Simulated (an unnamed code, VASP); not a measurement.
## ZrO2 (Cubic zirconia) in two plane-wave programs

Wanted: the spread between two codes on one cell, functional and k mesh. The cell is taken from a series of runs on this material, whose earlier steps may have relaxed, scaled, displaced or heated it; both programs get it as it stands.

Program: the unnamed code. Level of theory: plane waves, with VASP 6.6.1 beside it; PBE. Results are calculated unless marked as measured.

### Step 1. Starting point

Symmetry: Fm-3m, No. 225, cubic system. The conventional cell has a = 5.183 Å, b = 5.183 Å, c = 5.183 Å, α = 90.00°, β = 90.00°, γ = 90.00°. Nearest to O lie 4 Zr at 2.24 Å. Nearest to Zr lie 8 O at 2.24 Å. Farther neighbours and most contacts between anions are not listed.

### Step 2. VASP: zone-centre phonons, PBE

Second derivatives magnify differences that forces hide, and they need a tight electronic threshold.

Lines of VASP's logs that name or quote its potential files are left out.

INCAR reads:

```
SYSTEM = ZrO2
PREC = Accurate
ENCUT = 600
EDIFF = 1E-08
NELM = 120
ISMEAR = 0
SIGMA = 0.01
LREAL = .FALSE.
ALGO = Normal
GGA = PE
NBANDS = 18
LASPH = .TRUE.
LORBIT = 11
LWAVE = .FALSE.
LCHARG = .FALSE.
ISIF = 2
IBRION = 8
LEPSILON = .TRUE.
GGA_COMPAT = .FALSE.
EFERMI = MIDGAP
KPAR = 2
```

POSCAR reads:

```
ZrO2
1.0
    0.0000000000      2.5916026631      2.5916026631
    2.5916026631      0.0000000000      2.5916026631
    2.5916026631      2.5916026631      0.0000000000
O Zr
2 1
Direct
    0.2500000000      0.2500000000      0.2500000000
    0.7500000000      0.7500000000      0.7500000000
    0.0000000000      0.0000000000      0.0000000000
```

KPOINTS reads:

```
Automatic mesh
0
Gamma
8 8 8
0 0 0
```

PAW data sets: O and Zr_sv (PBE family, release 64).

On the command line:

```sh
mpirun -np 2 vasp_std
```

Numbers of over 12 decimals in the logs are rounded to 6 here.

What it wrote:

```text
[banner, memory and clock lines left out]
running    2 mpi-ranks, on    1 nodes
 distrk:  each k-point on    1 cores,    2 groups
 distr:  one band on    1 cores,    1 groups

 POSCAR found type information on POSCAR O Zr
 POSCAR found :  2 types and       3 ions
 LDA part: xc-table for (Slater+PW92), standard interpolation
 POSCAR, INCAR and KPOINTS ok, starting setup
 FFT: planning ... GRIDC
 FFT: planning ... GRID_SOFT
 FFT: planning ... GRID
 WAVECAR not read
 entering main loop
       N       E                     dE             d eps       ncg     rms          rms(c)
DAV:   1     0.205622917009E+03    0.20562E+03   -0.15521E+04  1044   0.152E+03
DAV:   2    -0.253748863756E+02   -0.23100E+03   -0.22437E+03  1378   0.374E+02
DAV:   3    -0.347741786728E+02   -0.93993E+01   -0.93689E+01  1404   0.733E+01
DAV:   4    -0.350236241372E+02   -0.24945E+00   -0.24927E+00  1500   0.875E+00
DAV:   5    -0.350267532901E+02   -0.31292E-02   -0.31290E-02  1306   0.100E+00    0.219E+01
DAV:   6    -0.286525954982E+02    0.63742E+01   -0.26962E+01  1084   0.413E+01    0.761E+00
DAV:   7    -0.285789758330E+02    0.73620E-01   -0.14594E+00  1398   0.874E+00    0.584E+00
DAV:   8    -0.285400891022E+02    0.38887E-01   -0.22963E-01  1098   0.462E+00    0.647E-01
DAV:   9    -0.285391300882E+02    0.95901E-03   -0.17322E-02  1372   0.100E+00    0.413E-01
DAV:  10    -0.285408114282E+02   -0.16813E-02   -0.44649E-03  1104   0.683E-01    0.177E-01
DAV:  11    -0.285409326174E+02   -0.12119E-03   -0.17857E-03  1112   0.383E-01    0.203E-01
DAV:  12    -0.285407851397E+02    0.14748E-03   -0.50869E-04  1142   0.201E-01    0.664E-03
DAV:  13    -0.285407863654E+02   -0.12256E-05   -0.77322E-06  1286   0.251E-02    0.795E-03
DAV:  14    -0.285407866284E+02   -0.26304E-06   -0.19137E-06  1156   0.890E-03    0.398E-03
DAV:  15    -0.285407865963E+02    0.32109E-07   -0.14147E-07  1342   0.329E-03    0.430E-04
DAV:  16    -0.285407865825E+02    0.13808E-07   -0.79651E-09   868   0.652E-04    0.257E-04
DAV:  17    -0.285407865940E+02   -0.11497E-07   -0.23481E-09   564   0.413E-04    0.488E-05
DAV:  18    -0.285407865956E+02   -0.15957E-08   -0.39379E-10   532   0.137E-04
   1 F= -.28540787E+02 E0= -.28540787E+02  d E =0.000000E+00
 Linear response reoptimize wavefunctions to high precision
DAV:   1    -0.285407865981E+02   -0.25402E-08   -0.15025E-10   572   0.773E-05
DAV:   2    -0.285407865981E+02   -0.26830E-10   -0.66962E-11   528   0.427E-05
 Linear response G [H, r] |phi>, progress :
  Direction:   1
       N       E                     dE             d eps       ncg     rms
RMM:   1    -0.900902266093E+02   -0.90090E+02    0.68895E+02  2272   0.158E+02
RMM:   2    -0.915162596863E+02   -0.14260E+01   -0.17776E+01  1862   0.288E+01
RMM:   3    -0.931669038817E+02   -0.16506E+01   -0.11011E+01  2368   0.996E+00
RMM:   4    -0.933931552122E+02   -0.22625E+00   -0.16277E+00  2445   0.409E+00
RMM:   5    -0.934446798043E+02   -0.51525E-01   -0.31987E-01  2430   0.166E+00
RMM:   6    -0.934540572071E+02   -0.93774E-02   -0.60575E-02  2462   0.736E-01
RMM:   7    -0.934540612579E+02   -0.40509E-05    0.75623E-02  2383   0.296E-01
RMM:   8    -0.934554320722E+02   -0.13708E-02    0.90382E-02  2418   0.149E-01
RMM:   9    -0.934564239537E+02   -0.99188E-03    0.44276E-02  2413   0.758E-02
RMM:  10    -0.934567985117E+02   -0.37456E-03    0.14241E-02  2440   0.414E-02
RMM:  11    -0.934567590348E+02    0.39477E-04    0.48673E-03  2396   0.223E-02
RMM:  12    -0.934568576376E+02   -0.98603E-04    0.30851E-03  2337   0.125E-02
RMM:  13    -0.934568309436E+02    0.26694E-04    0.10700E-03  2270   0.698E-03
RMM:  14    -0.934568553828E+02   -0.24439E-04    0.65109E-04  2149   0.402E-03
[...]
RMM:  21    -0.934568359527E+02    0.14186E-05    0.59255E-05  1285   0.176E-04
RMM:  22    -0.934568365066E+02   -0.55396E-06    0.30083E-05  1239   0.142E-04
RMM:  23    -0.934568367057E+02   -0.19904E-06    0.19750E-05  1205   0.122E-04
RMM:  24    -0.934568365597E+02    0.14599E-06    0.11186E-05  1125   0.111E-04
RMM:  25    -0.934568365658E+02   -0.60794E-08    0.79325E-06  1088   0.103E-04
RMM:  26    -0.934568365933E+02   -0.27585E-07    0.34706E-06  1058   0.100E-04
RMM:  27    -0.934568365433E+02    0.49998E-07    0.22770E-06  1032   0.984E-05
RMM:  28    -0.934568365673E+02   -0.24009E-07    0.73071E-07   992   0.969E-05
 Linear response G [H, r] |phi>, progress :
  Direction:   2
       N       E                     dE             d eps       ncg     rms
[...]
RMM:   5    -0.500470009624E+00   -0.66059E-02   -0.36879E-03  4430   0.289E-01    0.324E-02
RMM:   6    -0.501346028757E+00   -0.87602E-03   -0.99456E-04  4658   0.124E-01    0.222E-02
RMM:   7    -0.502041381407E+00   -0.69535E-03   -0.18239E-04  4629   0.599E-02    0.490E-03
RMM:   8    -0.502023323829E+00    0.18058E-04   -0.13445E-04  4834   0.269E-02    0.272E-03
RMM:   9    -0.502067690002E+00   -0.44366E-04   -0.11198E-04  4858   0.130E-02    0.143E-03
RMM:  10    -0.502079386154E+00   -0.11696E-04   -0.75176E-05  4973   0.650E-03    0.122E-03
RMM:  11    -0.502095361492E+00   -0.15975E-04   -0.48315E-05  4748   0.378E-03    0.374E-04
RMM:  12    -0.502099129492E+00   -0.37680E-05   -0.28738E-05  4773   0.189E-03    0.171E-04
RMM:  13    -0.502096229880E+00    0.28996E-05   -0.18955E-05  4657   0.991E-04    0.966E-05
[...]
RMM:  18    -0.502097389353E+00   -0.18808E-07   -0.75852E-07  2533   0.727E-05    0.172E-05
RMM:  19    -0.502097497021E+00   -0.10767E-06   -0.39283E-07  2383   0.594E-05    0.612E-06
 change of polarisation eV/A/(eV/A) component  2 :     0.002     0.939    -0.004
 dielectric tensor                  component  2 :     0.010     5.880    -0.023
 Linear response to external field, progress :
  Direction:   3
       N       E                     dE             d eps       ncg     rms          rms(c)
RMM:   1    -0.458199413531E+00   -0.45820E+00   -0.20087E+00  4672   0.402E+00
RMM:   2    -0.476890899799E+00   -0.18691E-01   -0.35913E-02  3945   0.892E-01    0.101E+00
RMM:   3    -0.475324811792E+00    0.15661E-02   -0.19879E-02  3998   0.812E-01    0.580E-01
RMM:   4    -0.493850469725E+00   -0.18526E-01   -0.10271E-02  4006   0.810E-01    0.128E-01
RMM:   5    -0.500472811518E+00   -0.66223E-02   -0.37520E-03  4434   0.291E-01    0.324E-02
RMM:   6    -0.501341013782E+00   -0.86820E-03   -0.10051E-03  4667   0.125E-01    0.222E-02
RMM:   7    -0.502039910743E+00   -0.69890E-03   -0.19187E-04  4635   0.602E-02    0.506E-03
RMM:   8    -0.502023875536E+00    0.16035E-04   -0.10939E-04  4837   0.273E-02    0.266E-03
RMM:   9    -0.502063058078E+00   -0.39183E-04   -0.85748E-05  4861   0.131E-02    0.168E-03
RMM:  10    -0.502078722624E+00   -0.15665E-04   -0.58927E-05  4960   0.670E-03    0.122E-03
RMM:  11    -0.502095773945E+00   -0.17051E-04   -0.36379E-05  4756   0.382E-03    0.283E-04
RMM:  12    -0.502098883493E+00   -0.31095E-05   -0.23337E-05  4860   0.193E-03    0.136E-04
RMM:  13    -0.502097078772E+00    0.18047E-05   -0.14437E-05  4642   0.993E-04    0.354E-05
RMM:  14    -0.502097284046E+00   -0.20527E-06   -0.91909E-06  3922   0.504E-04    0.365E-05
RMM:  15    -0.502097470990E+00   -0.18694E-06   -0.57299E-06  4250   0.309E-04    0.515E-05
RMM:  16    -0.502097334000E+00    0.13699E-06   -0.37662E-06  3446   0.176E-04    0.114E-05
RMM:  17    -0.502097381725E+00   -0.47725E-07   -0.23349E-06  2887   0.108E-04    0.176E-05
RMM:  18    -0.502097380778E+00    0.94719E-09   -0.15592E-06  2552   0.752E-05    0.198E-05
RMM:  19    -0.502097490273E+00   -0.10949E-06   -0.97001E-07  2373   0.607E-05    0.831E-06
 change of polarisation eV/A/(eV/A) component  3 :     0.001     0.004     0.939
 dielectric tensor                  component  3 :     0.005     0.018     5.880
 Linear response DOF=           2
 Linear response progress:
  Degree of freedom:   1/  2
       N       E                     dE             d eps       ncg     rms          rms(c)
RMM:   1    -0.377181467463E+00   -0.37718E+00    0.19544E-01  7519   0.352E+00
RMM:   2    -0.364964524498E+00    0.12217E-01   -0.11387E-02  6192   0.683E-01    0.176E-01
RMM:   3    -0.366557514142E+00   -0.15930E-02   -0.19367E-03  6717   0.236E-01    0.954E-02
RMM:   4    -0.368584653304E+00   -0.20271E-02   -0.81272E-04  6573   0.172E-01    0.222E-02
RMM:   5    -0.368713324359E+00   -0.12867E-03   -0.33577E-04  7723   0.635E-02    0.587E-03
RMM:   6    -0.368760115213E+00   -0.46791E-04   -0.51079E-05  8055   0.239E-02    0.376E-03
RMM:   7    -0.368742975662E+00    0.17140E-04   -0.10631E-05  7836   0.115E-02    0.118E-03
RMM:   8    -0.368756560544E+00   -0.13585E-04   -0.50971E-06  8088   0.540E-03    0.551E-04
RMM:   9    -0.368761054121E+00   -0.44936E-05    0.12915E-06  8379   0.275E-03    0.142E-04
RMM:  10    -0.368760739456E+00    0.31467E-06    0.86064E-07  8527   0.131E-03    0.648E-05
RMM:  11    -0.368760281519E+00    0.45794E-06    0.13086E-06  8588   0.651E-04    0.350E-05
RMM:  12    -0.368760304127E+00   -0.22608E-07    0.87523E-08  8563   0.340E-04    0.158E-05
RMM:  13    -0.368760429753E+00   -0.12563E-06    0.56756E-07  8648   0.180E-04    0.590E-06
RMM:  14    -0.368760430384E+00   -0.63114E-09    0.92383E-08  8739   0.958E-05    0.358E-06
 first order change of Fermi-energy   0.60571E-04
 force on displaced ion       1 direction 1 :  -8.550  -0.000  -0.000
 Born effective charge ion    1 direction 1 :  -2.873   0.000   0.000
 Linear response progress:
  Degree of freedom:   2/  2
       N       E                     dE             d eps       ncg     rms          rms(c)
RMM:   1    -0.724557325898E+00   -0.72456E+00    0.18141E+00  2652   0.120E+01
RMM:   2    -0.688486087017E+00    0.36071E-01   -0.96682E-02  3302   0.211E+00    0.195E-01
RMM:   3    -0.689716659059E+00   -0.12306E-02   -0.29386E-02  3742   0.648E-01    0.750E-02
RMM:   4    -0.691300167303E+00   -0.15835E-02   -0.91615E-03  4772   0.279E-01    0.475E-02
RMM:   5    -0.691645938383E+00   -0.34577E-03   -0.72213E-04  4654   0.102E-01    0.198E-02
RMM:   6    -0.691624314476E+00    0.21624E-04   -0.13456E-04  4721   0.483E-02    0.138E-03
RMM:   7    -0.691610254842E+00    0.14060E-04   -0.35367E-05  5064   0.218E-02    0.191E-03
RMM:   8    -0.691614474271E+00   -0.42194E-05   -0.16933E-05  5000   0.115E-02    0.118E-03
RMM:   9    -0.691619695080E+00   -0.52208E-05   -0.71754E-06  5009   0.641E-03    0.413E-04
RMM:  10    -0.691620744457E+00   -0.10494E-05   -0.41129E-06  5204   0.390E-03    0.114E-04
RMM:  11    -0.691621048115E+00   -0.30366E-06   -0.41119E-06  5254   0.248E-03    0.220E-04
RMM:  12    -0.691622253834E+00   -0.12057E-05   -0.29553E-06  5066   0.171E-03    0.579E-05
RMM:  13    -0.691621803689E+00    0.45015E-06   -0.19914E-06  5157   0.118E-03    0.888E-05
RMM:  14    -0.691621793300E+00    0.10389E-07   -0.13072E-06  5064   0.879E-04    0.121E-04
[...]
RMM:  18    -0.691625015161E+00   -0.14923E-05   -0.47573E-07  4433   0.341E-04    0.438E-05
RMM:  19    -0.691625708134E+00   -0.69297E-06   -0.35280E-07  4690   0.259E-04    0.269E-05
RMM:  20    -0.691626075849E+00   -0.36772E-06   -0.30009E-07  4771   0.199E-04    0.198E-05
RMM:  21    -0.691626577861E+00   -0.50201E-06   -0.22130E-07  4525   0.165E-04    0.818E-06
RMM:  22    -0.691626731021E+00   -0.15316E-06   -0.18961E-07  4964   0.126E-04    0.636E-06
RMM:  23    -0.691626935031E+00   -0.20401E-06   -0.14536E-07  4686   0.103E-04    0.277E-06
RMM:  24    -0.691627046473E+00   -0.11144E-06   -0.12144E-07  4881   0.820E-05    0.108E-06
RMM:  25    -0.691627055850E+00   -0.93768E-08   -0.92994E-08  4736   0.644E-05    0.247E-06
 first order change of Fermi-energy  -0.69761E-04
 force on displaced ion       3 direction 1 :  -2.611   0.000   0.000
 Born effective charge ion    3 direction 1 :   5.746   0.000   0.000
 Born effective charges drift removed
 Linear response finished
```

Hardware: 2 MPI ranks of AMD EPYC 7R43 (Zen 3), shared host.

(Continued in part 2 of 2.)

[Lines on the potential files, build, host, timing and source positions are cut from VASP's logs without a mark.]

[Logs are printed without paths, hosts, clocks, repeated set-up lines and the standing remarks that a program may print on its own settings, such as how far it seeks lower states.]

[Hosts, paths, dates, database ids (printed as entryN), source tags and the programs' standing remarks are cut or masked in the printed files.]

[VASP runs that did not converge can be left out without a line of their own.]
